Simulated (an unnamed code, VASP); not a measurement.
# Cross-check of MoS2 between VASP and the unnamed code

Aim: how closely do two programs agree when they are given the same cell, functional and k mesh? The cell is taken from a series of runs on this material, whose earlier steps may have relaxed, scaled, displaced or heated it; both programs get it as it stands.

Method: plane waves, with VASP 6.6.1 beside it; PBE, in the unnamed code.

## 1. The structure

It takes space group P6_3/mmc (No. 194, hexagonal). Conventional cell: a = 3.042 Å, b = 3.042 Å, c = 11.831 Å, α = 90.00°, β = 90.00°, γ = 120.00°. Mo has 6 S at 2.37 Å nearest. Nearest to S lie 3 Mo at 2.37 Å. Farther neighbours and most contacts between anions are not listed.

## 2. The unnamed code: G0W0 gap, PBE

The unnamed code runs on its default PAW (the set named soft_2) files.

Quasiparticle shifts depend on high empty states and on the cores, so they are the hardest test of two PAW sets.

input.yaml

```yaml
crystal:
  lattice:
    - [3.04224, 0.0, 0.0]
    - [-1.52112, 2.6346571244, 0.0]
    - [0.0, 0.0, 11.83104]
  atoms:
    - { symbol: Mo, position: [0.3333333333, 0.6666666667, 0.25] }
    - { symbol: Mo, position: [0.6666666667, 0.3333333333, 0.75] }
    - { symbol: S, position: [0.3333333333, 0.6666666667, 0.6150121061] }
    - { symbol: S, position: [0.6666666667, 0.3333333333, 0.1150121061] }
    - { symbol: S, position: [0.3333333333, 0.6666666667, 0.8849878939] }
    - { symbol: S, position: [0.6666666667, 0.3333333333, 0.3849878939] }
kpoints:
  mp_grid: { grid: [6, 6, 2] }
hamiltonian:
  xc: pbe
scf:
  occupations: { method: fixed }
gw:
  n_empty_bands: 403
  ecut_chi: 140
  qp_bands: [v2, c2]
  qp_kpoints: band_edges
  screening: { model: contour_deformation }
```

Started as:

```console
dft run input.yaml --threads 3 --pin off --max-ram 92160MiB --backend cuda --events-out ev --progress --plain --runs-dir out --devices 1 --max-vram 13GiB
```

Numbers of over 12 decimals in the logs are rounded to 6 here.

The program printed:

```text
GPUs: using 1 of 1 available (devices: 1).
Engine: dft, x86_64-unknown-linux-gnu
Pseudopotentials: kind: paw
Pseudopotential: Mo, paw, valence charge 14, recommended cutoff 420 eV (normal), Mo.paw
Pseudopotential: S, paw, valence charge 6, recommended cutoff 420 eV (normal), S.paw
Functional definition: PBE
  parameter kappa = 0.804
  parameter beta = 0.066725
  exchange = pbe_x(kappa = kappa, mu = beta*pi^2/3)
  correlation = pbe_c(beta = beta)
device memory: the entry about to start is reckoned to put 1.0 GiB on a device that reports 37.8 GiB free (of which the cap on the GPU budget leaves the run 13.0 GiB)
GPU FFT provider: cuFFT
GPU libraries: cuBLAS 13.8.2, cuFFT 12.4.0, cuSOLVER 12.3.4
Crystal: 6 atoms, lattice volume = 94.829 Å³
Basis set: ecut = 420 eV, 1839 PW (Γ)
Bands: 32, of which v1, the nominal top of the filled ones, is band 26 counted from 1 (25 counted from 0)
Symmetry: 24 space group operations
Space group: P63/mmc (ITA 194), of the structure as read, at distance tolerance 4.6e-5 Å
k-points: 14 of 72
Non-local potential: Mo, projectors of the file, l = 0: 3, l = 1: 2, l = 2: 2, l = 3: 1
Non-local potential: S, projectors of the file, l = 0: 2, l = 1: 2, l = 2: 2
PAW form: soft (Blöchl's): semilocal exchange-correlation on the pseudo side does not see the compensation charge
PAW one-centre angular grid: Mo, 590 points (default); XC on 64 Gauss nodes
PAW one-centre angular grid: S, 110 points (default); XC on 64 Gauss nodes
Initial density: superposition of atomic densities (neutral atoms: chi_scale 0, normalization atom), corrected by the library's trained network
Initial wavefunctions: pseudopotential atomic-orbital guess
GPU buffer pool allocated for 46080 grid points (all kernels)
GPU transforms: local potential and band sums: pruned to the plane-wave sphere, on 24×24×80
Functional: x = pbe(κ = 0.804, μ = 0.219515), c = pbe(β = 0.066725)
SCF iter   1: F=—  HF=-13524.947849 eV  |F-HF|=—  |Δ(HF+E_count)|=         —  Δρ=6.64e-3  dr2=2.13e-2  ethr=1.77e-3  ⟨swp⟩=4.1  Hψ=1690  notcnv=0  defer=38
preconditioner: auto → Resta (q_TF=auto, 2.468 Å⁻¹)  ε∞=8.9  [insulator: Δε(μ)=0.644 eV  Ē_g=8.150 eV  n_scr=26 (ndim 8)  ℏωp=22.9 eV  f_vac=0.001  ε∞_Penn≈8.9]
SCF iter   2: F=—  HF=-13524.954762 eV  |F-HF|=—  |Δ(HF+E_count)|=   6.91e-3  Δρ=3.74e-3  dr2=4.09e-3  ethr=4.09e-5  ⟨swp⟩=2.0  Hψ=818  notcnv=0  defer=53
SCF iter   3: F=—  HF=-13524.958276 eV  |F-HF|=—  |Δ(HF+E_count)|=   3.51e-3  Δρ=1.80e-3  dr2=1.30e-3  ethr=7.86e-6  ⟨swp⟩=2.3  Hψ=651  notcnv=0  defer=53
SCF iter   4: F=—  HF=-13524.959297 eV  |F-HF|=—  |Δ(HF+E_count)|=   1.02e-3  Δρ=1.34e-4  dr2=1.98e-5  ethr=2.50e-6  ⟨swp⟩=2.1  Hψ=674  notcnv=0  defer=53
SCF iter   5: F=—  HF=-13524.959305 eV  |F-HF|=—  |Δ(HF+E_count)|=   7.11e-6  Δρ=3.58e-5  dr2=1.19e-6  ethr=3.81e-8  ⟨swp⟩=2.2  Hψ=678  notcnv=0  defer=2
SCF iter   6: F=—  HF=-13524.959305 eV  |F-HF|=—  |Δ(HF+E_count)|=   6.61e-7  Δρ=8.69e-6  dr2=1.10e-7  ethr=2.29e-9  ⟨swp⟩=2.1  Hψ=685  notcnv=0  defer=2
SCF iter   7: F=-13524.959305 eV  HF=-13524.959305 eV  |F-HF|=2.23e-9  |Δ(HF+E_count)|=   4.51e-8  Δρ=1.55e-6  dr2=2.47e-9  ethr=1.92e-10  ⟨swp⟩=4.9  Hψ=1311  notcnv=0
SCF 1 converged in 7 iterations: F = -13524.959305 eV  dr2 = 2.47e-9
  greatest PAW one-centre occupation: 0.998 electrons in one spin orbital (limit 2), on the Mo atom at site 1 (counted from 0), in its partial waves of l = 0
device memory: the entry about to start is reckoned to put 1.1 GiB (of the 1.2 GiB reckoned in all, the device holds 0.1 GiB already) on a device that reports 37.7 GiB free (of which the cap on the GPU budget leaves the run 12.9 GiB)
NSCF: frozen V_eff on 14 k-points, pencils in batches of 32, up to order 128
the band table was solved once the SCF had ended and its energy, with any forces and stress, was formed, with the checks that follow a solve (1750 applications of the Hamiltonian). They found nothing against the state; the energy, forces and stress were not computed again (output.eigenvalues in the input reference)
device memory: the entry about to start is reckoned to put 4.6 GiB on a device that reports 38.5 GiB free (of which the cap on the GPU budget leaves the run 13.0 GiB)
NSCF: frozen V_eff on 14 k-points
G₀W₀ screening: q 1/14
[... further progress lines ...]
SCF converged after 7 iterations
Free energy (F): -13524.959305 eV
Harris-Foulkes:  -13524.959305 eV  (|F-HF|=2.23e-9)
Internal energy: -13524.959305 eV  (E = F + TS)
E sigma→0 (E₀):  -13524.959305 eV
Fermi energy:    12.930334 eV
--- Per-component energies (eV) ---
  E_band       = -209.496823
  E_kinetic    = 1324.096296
  E_local      = -3481.898593  (includes V_loc(G=0)·N_el)
  E_nonlocal   = 399.307067
  E_hartree    = 1336.467084
  E_xc         = -761.668080
  E_vxc        = -816.381381  (∫ρ·V_xc dr)
  E_paw        = -8803.754101  (= ΣΔE_a)
  E_vpaw       = -307.553532  (= ΣTr[D̂ρ^β])
  E_aug_tail   = 0.000076  (compensation charges beyond the density's cutoff)
  E_ewald      = -3537.509056
  E_smearing   = -0.000000  (= −TS)
  E_closure    = 0.000000  (closes the sum)
  Σ components = -13524.959305   (vs F -13524.959305, Δ=0.00e0)
--- Band table (eV; the first three rows and the last of 14) ---
  k-point 0: bands = [... 22 lower, 11.1408, 11.2153, 11.9280, 12.9303, 15.3719, 15.3719, 15.3902, 15.3902, ... 2 higher]
  k-point 1: bands = [... 22 lower, 11.0976, 11.0976, 12.6390, 12.6390, 15.3602, 15.3602, 15.3602, 15.3602, ... 2 higher]
  k-point 2: bands = [... 22 lower, 10.9177, 11.3389, 11.8649, 12.0542, 14.5083, 14.9101, 15.0954, 15.1175, ... 2 higher]
  k-point 13: bands = [... 22 lower, 9.7836, 9.7836, 12.2654, 12.2654, 14.5459, 14.5459, 14.9968, 14.9968, ... 2 higher]
--- G₀W₀: contour deformation, 8 samples at zero and on the imaginary axis and 1 off it, 72 q-points, 403 empty bands' worth ---
  eigenvalues of the whole cell's RPA ε∞ on this k-mesh (on a slab, of 1 + 4πα/V) = 8.9333, 15.1497, 15.1497; static W/v taken at q = 0 is 0.070592
  bands read: the sum over 429 bands ends inside a degenerate multiplet in 8 slots, whose members it reads at an even weight; the widest, k=1: bands 429 to 430 (counted from 1) at 1/2 each
  gw.qp_kpoints: band_edges: 11 of 14 stored k-points solved, in 1 pass; an edge of the gap read off the rows below is read off those points alone
    valence top: of the k-points left out ik 6 came nearest to being solved in a further pass, in band 26 (counted from 1, as in the quasiparticle table): it holds the edge there only if its correction is more favourable than any solved in that band by at least 1.042 eV; those differ by 0.233 eV
    conduction bottom: of the k-points left out ik 5 came nearest to being solved in a further pass, in band 27 (counted from 1, as in the quasiparticle table): it holds the edge there only if its correction is more favourable than any solved in that band by at least 1.127 eV; those differ by 0.164 eV
    ik  band        ε_KS         Σx   Σc(E_QP)       V_xc       Z   E_QP_lin       E_QP  E_QP is
     0    25     11.9280   -18.8161     1.8363   -16.5655  0.7582    11.5114    11.5136  root
     0    26     12.9303   -19.9019     0.5422   -19.2827  0.7510    12.8534    12.8534  root
     0    27     15.3719   -13.9424    -4.4349   -18.7183  0.7482    15.7147    15.7129  root
     0    28     15.3719   -13.9424    -4.4349   -18.7183  0.7482    15.7147    15.7129  root
     1    25     12.6390   -19.5756     0.8743   -18.5517  0.7530    12.4892    12.4895  root
     1    26     12.6390   -19.5756     0.8743   -18.5517  0.7530    12.4892    12.4895  root
     1    27     15.3602   -13.8931    -4.3891   -18.6032  0.7466    15.6830    15.6813  root
     1    28     15.3602   -13.8931    -4.3891   -18.6032  0.7466    15.6830    15.6813  root
     2    25     11.8649   -18.8086     1.8347   -16.5727  0.7564    11.4616    11.4638  root
     2    26     12.0542   -19.5438     0.9854   -18.4463  0.7481    11.9419    11.9421  root
     2    27     14.5083   -13.9151    -4.0834   -18.2573  0.7513    14.7680    14.7671  root
     2    28     14.9101   -14.1446    -4.1153   -18.5387  0.7444    15.1902    15.1889  root
     3    25     12.0230   -19.4846     1.1657   -18.1550  0.7495    11.8587    11.8590  root
     3    26     12.0230   -19.4846     1.1657   -18.1550  0.7495    11.8587    11.8590  root
     3    27     14.7697   -14.0626    -4.2149   -18.5613  0.7481    15.0548    15.0535  root
     3    28     14.7697   -14.0626    -4.2149   -18.5613  0.7481    15.0548    15.0535  root
     4    25     11.2953   -19.3121     1.3992   -17.7735  0.7444    11.1556    11.1559  root
     4    26     11.4062   -19.7400     1.7300   -17.7606  0.7488    11.1558    11.1568  root
     4    27     14.3069   -14.3493    -4.2739   -18.9692  0.7518    14.6545    14.6529  root
     4    28     14.6829   -15.5711    -4.4361   -20.4297  0.7412    15.1085    15.1054  root
     8    25     11.3894   -20.0675     1.3483   -18.6480  0.7389    11.3181    11.3183  root
     8    26     11.5141   -20.1039     1.3860   -18.6019  0.7429    11.3979    11.3981  root
     8    27     13.5793   -13.6174    -3.7585   -17.6384  0.7618    13.8424    13.8418  root
     8    28     14.7712   -14.5374    -4.3549   -19.2320  0.7438    15.1129    15.1109  root
[...]
12    25     12.1415   -19.0844     0.6717   -18.3629  0.7504    12.0917    12.0917  root
    12    26     12.4577   -19.6243     0.5114   -19.0960  0.7505    12.4408    12.4408  root
    12    27     14.2841   -11.9621    -4.2801   -16.5538  0.7701    14.5969    14.5957  root
    12    28     14.5316   -16.2148    -4.2766   -20.9171  0.7436    14.9602    14.9574  root
    13    25     12.2654   -19.2082     0.5801   -18.5927  0.7508    12.2299    12.2299  root
    13    26     12.2654   -19.2082     0.5801   -18.5927  0.7508    12.2299    12.2299  root
    13    27     14.5459   -16.2151    -4.2752   -20.9135  0.7437    14.9719    14.9692  root
    13    28     14.5459   -16.2151    -4.2752   -20.9135  0.7437    14.9719    14.9692  root
```

Wall time 68 s (1 × NVIDIA H100 80GB HBM3 (shared by up to 6 runs) with 3 threads of AMD EPYC 7R13 (Zen 3), shared host); peak memory 1.6 GiB.

Reading the cycles: dr2 is the Hartree energy of the density residual (eV), the measure of convergence; HF is the Harris–Foulkes estimate of the energy, which meets the free energy F at convergence.

(Part 1 of 2 ends here.)

[Lines on the potential files, build, host, timing and source positions are cut from VASP's logs without a mark.]

[Logs are printed without paths, hosts, clocks, repeated set-up lines and the standing remarks that a program may print on its own settings, such as how far it seeks lower states.]

[Hosts, paths, dates, database ids (printed as entryN), source tags and the programs' standing remarks are cut or masked in the printed files.]

[VASP runs that did not converge can be left out without a line of their own.]
